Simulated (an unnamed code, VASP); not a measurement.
# TiS2 in two plane-wave programs, part 2 of 2

One calculation is typed for both programs; each brings its own data sets. How far apart do they land? The structure shown is the start of the unnamed-code relaxation below; VASP solves that cell, so the two are compared at the walk's first step.

VASP 6.6.1 and the unnamed code.

So far. Step 4 (Comparison): The forces differ by 3.7 meV/Å r.m.s., which is 2.9 % of the r.m.s. force of 0.130 eV/Å (both taken over all components).

## Step 6: VASP: single point, PBEsol with D3(BJ), start cell, pair 2

Level of this step: PBEsol with D3(BJ), no spin polarisation; plane waves and PAW (S, Ti_sv) (VASP).

The same cell, functional, mesh and smearing now go to VASP, with its own data sets.

The input, INCAR:

```
SYSTEM = TiS2
PREC = Accurate
ENCUT = 400
EDIFF = 1E-06
NELM = 120
ISMEAR = 1
SIGMA = 0.2
LREAL = .FALSE.
ALGO = Normal
GGA = PS
IVDW = 12
NBANDS = 18
LASPH = .TRUE.
LORBIT = 11
LWAVE = .FALSE.
LCHARG = .FALSE.
ISIF = 2
GGA_COMPAT = .FALSE.
KPAR = 2
```

The input, POSCAR:

```
TiS2
1.0
    3.2177010000      0.0000000000      0.0000000000
   -1.6088500000      2.7866100000      0.0000000000
    0.0000000000      0.0000000000      5.1630610000
S Ti
2 1
Direct
    0.3333333333      0.6666666667      0.2779910987
    0.6666666667      0.3333333333      0.7220089013
    0.0000000000      0.0000000000      0.0000000000
```

The input, KPOINTS:

```
Automatic mesh
0
Gamma
15 15 8
0 0 0
```

PAW data sets: S and Ti_sv (PBE family, release 64).

On the command line:

```console
mpirun -np 2 vasp_std
```

Numbers of over 12 decimals in the logs are rounded to 6 here.

Output:

```text
[banner, memory and clock lines left out]
running    2 mpi-ranks, on    1 nodes
[...]
[... a notice as in an earlier step ...]

 LDA part: xc-table for (Slater+PW92), standard interpolation
 POSCAR, INCAR and KPOINTS ok, starting setup
[...]
entering main loop
       N       E                     dE             d eps       ncg     rms          rms(c)
DAV:   1     0.187017492387E+03    0.18702E+03   -0.10288E+04  6914   0.116E+03
DAV:   2    -0.664474736557E+01   -0.19366E+03   -0.18829E+03  7370   0.330E+02
DAV:   3    -0.231767052365E+02   -0.16532E+02   -0.16132E+02  9460   0.938E+01
DAV:   4    -0.237640920462E+02   -0.58739E+00   -0.58629E+00  9292   0.167E+01
[...]
DAV:  13    -0.209024170212E+02    0.19725E-04   -0.18427E-04  8890   0.108E-01    0.261E-02
DAV:  14    -0.209024155239E+02    0.14973E-05   -0.12321E-05  7586   0.253E-02    0.107E-02
DAV:  15    -0.209024157243E+02   -0.20038E-06   -0.51079E-07  4224   0.516E-03
   1 F= -.22147879E+02 E0= -.22147646E+02  d E =-.699006E-03
```

From OUTCAR (step 6):

```text
 Edisp (eV)   -1.24546

  Total       2.04972     2.04972     2.21220     0.00000     0.00000    -0.00000
  in kB      70.93755    70.93751    76.56077     0.00001     0.00000    -0.00000
  external pressure =       72.81 kB  Pullay stress =        0.00 kB

 POSITION                                       TOTAL-FORCE (eV/Angst)
 -----------------------------------------------------------------------------------
      0.00000      1.85774      1.43529         0.000000      0.000000      0.270378
      1.60885      0.92887      3.72778        -0.000000     -0.000000     -0.270378
      0.00000      0.00000      0.00000         0.000000      0.000000      0.000000
 -----------------------------------------------------------------------------------
    total drift:                               -0.000000     -0.000000      0.000000

  FREE ENERGIE OF THE ION-ELECTRON SYSTEM (eV)
  ---------------------------------------------------
  free  energy   TOTEN  =       -22.1478787560 eV

  energy  without entropy=      -22.1471797499  energy(sigma->0) =      -22.14764575

[... 1 part as in an earlier step ...]

[... 2 further parts left out ...]
[key lines of the parts left out:]
E-fermi :   7.9947
```

The run ends at a pressure of 7.28 GPa, with forces up to 0.27 eV/Å.

## Step 7: Comparison

Forces (eV/Å; atoms numbered as in POSCAR):

```tsv
atom	unnamed code x, y, z	VASP x, y, z
S1	0.000, 0.000, 0.260	0.000, 0.000, 0.270
S2	0.000, 0.000, -0.260	0.000, 0.000, -0.270
Ti3	0.000, 0.000, 0.000	0.000, 0.000, 0.000
```

The forces differ by 4.7 meV/Å r.m.s., which is 3.7 % of the r.m.s. force of 0.127 eV/Å (both taken over all components).

## Step 8: unnamed code: relaxation, PBEsol with D3(BJ)

The two programs are compared at the cell with which this relaxation starts, whose forces are those of its first step. The cell compared in this pair holds 47.30 Å³, against 46.29 Å³ for the pair before.

The structure compared here is the start of the unnamed-code relaxation; VASP solves that cell, so the two are compared at the walk's first step.

The input, input.yaml:

```yaml
crystal:
  lattice:
    - [3.2385064697, 0.0, 0.0]
    - [-1.6192532349, 2.8046288731, 0.0]
    - [0.0, 0.0, 5.2077362372]
  atoms:
    - { symbol: S, position: [0.3333333333, 0.6666666667, 0.2749445561] }
    - { symbol: S, position: [0.6666666667, 0.3333333333, 0.7250554439] }
    - { symbol: Ti, position: [0.0, 0.0, 0.0] }
kpoints:
  mp_grid: { grid: [15, 15, 8] }
hamiltonian:
  xc: pbesol
  dispersion: d3bj
  pseudopotentials: { kind: paw, paw: { folder: soft_1 }, xc_functional: pbe }
scf:
  occupations: { method: methfessel_paxton, width: 0.2 }
output:
  forces: true
  stress: true
  eigenvalues: true
relax:
  adjacent_minimum: "off"
  f_tol: 0.001
  max_steps: 60
  cell: { stress_tol: 0.01, fix: [volume] }
```

On the command line:

```console
dft run input.yaml --threads 4 --pin off --max-ram 10240MiB --backend cpu --events-out ev --progress --plain --runs-dir out
```

Output:

```text
[...]
Crystal: 3 atoms, lattice volume = 47.301 Å³
Basis set: ecut = 420 eV, 941 PW (Γ), exchange–correlation on 48×48×72 points (8 copies of the dense FFT grid, shifted against one another)
Bands: 16, of which v1, the nominal top of the filled ones, is band 12 counted from 1 (11 counted from 0)
Symmetry: 12 space group operations
[...]
k-points: 192 of 1800
[...]
--- Relaxed structure (4 steps of the walk, 4 accepted, 1 SCFs on fresh bases) ---
[...]
cell:  # Å, volume = 47.3009 Å³
    - [3.240850, 2.88884525764018e-11, 0]
    - [-1.620425, 2.806659, 1.7335340890086358e-19]
    - [-1.3938197095256587e-19, 2.414166553465044e-19, 5.200206]
  atoms:
    - { symbol: S, position: [0.333333, 0.666667, 0.277991] }
    - { symbol: S, position: [0.666667, 0.333333, 0.722009] }
    - { symbol: Ti, position: [0, 0, 0] }
[key lines of the parts left out:]
SCF converged after 6 iterations
Free energy (F): -4248.808614 eV
Fermi energy:    10.560628 eV
P = ⅓ Tr σ = 4.2749 GPa (42.749 kbar)
```

The job ended after 11 s (4 threads of Arm Neoverse V1, shared host; peak memory 0.45 GiB).

## Step 9: VASP: single point, PBEsol with D3(BJ), start cell, pair 3

The same cell, functional, mesh and smearing now go to VASP, with its own data sets.

INCAR is that of step 6.

The input, POSCAR:

```
TiS2
1.0
    3.2385060000      0.0000000000      0.0000000000
   -1.6192530000      2.8046290000      0.0000000000
    0.0000000000      0.0000000000      5.2077360000
S Ti
2 1
Direct
    0.3333333333      0.6666666667      0.2749445248
    0.6666666667      0.3333333333      0.7250554752
    0.0000000000      0.0000000000      0.0000000000
```

KPOINTS is that of step 6.

On the command line:

```console
mpirun -np 2 vasp_std
```

Output:

```text
[... set-up lines as in an earlier step ...]
 entering main loop
       N       E                     dE             d eps       ncg     rms          rms(c)
DAV:   1     0.187351881165E+03    0.18735E+03   -0.10326E+04  6920   0.116E+03
DAV:   2    -0.602206963071E+01   -0.19337E+03   -0.18804E+03  7358   0.328E+02
DAV:   3    -0.233029739506E+02   -0.17281E+02   -0.16712E+02  9560   0.942E+01
DAV:   4    -0.239211559405E+02   -0.61818E+00   -0.61684E+00  9026   0.169E+01
[...]
DAV:  13    -0.209636256055E+02    0.25049E-04   -0.20727E-04  8868   0.114E-01    0.257E-02
DAV:  14    -0.209636236543E+02    0.19512E-05   -0.15981E-05  7604   0.275E-02    0.108E-02
DAV:  15    -0.209636238232E+02   -0.16898E-06   -0.63270E-07  4344   0.567E-03
   1 F= -.22181476E+02 E0= -.22181407E+02  d E =-.206187E-03
```

OUTCAR, selected parts (step 9):

```text
 Edisp (eV)   -1.21785

  Total       1.55584     1.55584     1.69537    -0.00000     0.00000     0.00000
  in kB      52.69961    52.69963    57.42565    -0.00000     0.00000     0.00000
  external pressure =       54.27 kB  Pullay stress =        0.00 kB

 POSITION                                       TOTAL-FORCE (eV/Angst)
 -----------------------------------------------------------------------------------
     -0.00000      1.86975      1.43184         0.000000      0.000000      0.265466
      1.61925      0.93488      3.77590         0.000000      0.000000     -0.265466
      0.00000      0.00000      0.00000        -0.000000      0.000000      0.000000
 -----------------------------------------------------------------------------------
    total drift:                               -0.000000      0.000000     -0.000000

  FREE ENERGIE OF THE ION-ELECTRON SYSTEM (eV)
  ---------------------------------------------------
  free  energy   TOTEN  =       -22.1814760162 eV

  energy  without entropy=      -22.1812698288  energy(sigma->0) =      -22.18140729

[... 1 part as in an earlier step ...]

[... 2 further parts left out ...]
[key lines of the parts left out:]
E-fermi :   7.7028
```

The run ends at a pressure of 5.43 GPa, with forces up to 0.27 eV/Å.

## Step 10: Differences

Forces (eV/Å; atoms numbered as in POSCAR):

```tsv
atom	unnamed code x, y, z	VASP x, y, z
S1	0.000, 0.000, 0.254	0.000, 0.000, 0.265
S2	0.000, 0.000, -0.254	0.000, 0.000, -0.265
Ti3	0.000, 0.000, 0.000	0.000, 0.000, 0.000
```

The forces differ by 5.5 meV/Å r.m.s., which is 4.4 % of the r.m.s. force of 0.125 eV/Å (both taken over all components).

## Step 11: What came out

```json
{
 "r.m.s. force difference (single point, PBEsol with D3(BJ), start cell, pair 1)": "3.7 meV/Å",
 "r.m.s. force difference (single point, PBEsol with D3(BJ), start cell, pair 2)": "4.7 meV/Å",
 "r.m.s. force difference (single point, PBEsol with D3(BJ), start cell, pair 3)": "5.5 meV/Å"
}
```

In words: The r.m.s. force difference is 5.5 meV/Å (single point, PBEsol with D3(BJ), start cell, pair 3), within the 12 meV/Å picked in this series as the mark of a large difference. 10 further pairs of this series are not shown here. Such differences can come from data sets, numerical settings and the points named under the comparisons, not from the functional's error against experiment.

[Lines on the potential files, build, host, timing and source positions are cut from VASP's logs without a mark.]

[Logs are printed without paths, hosts, clocks, repeated set-up lines and the standing remarks that a program may print on its own settings, such as how far it seeks lower states.]

[Hosts, paths, dates, database ids (printed as entryN), source tags and the programs' standing remarks are cut or masked in the printed files.]

[VASP runs that did not converge can be left out without a line of their own.]
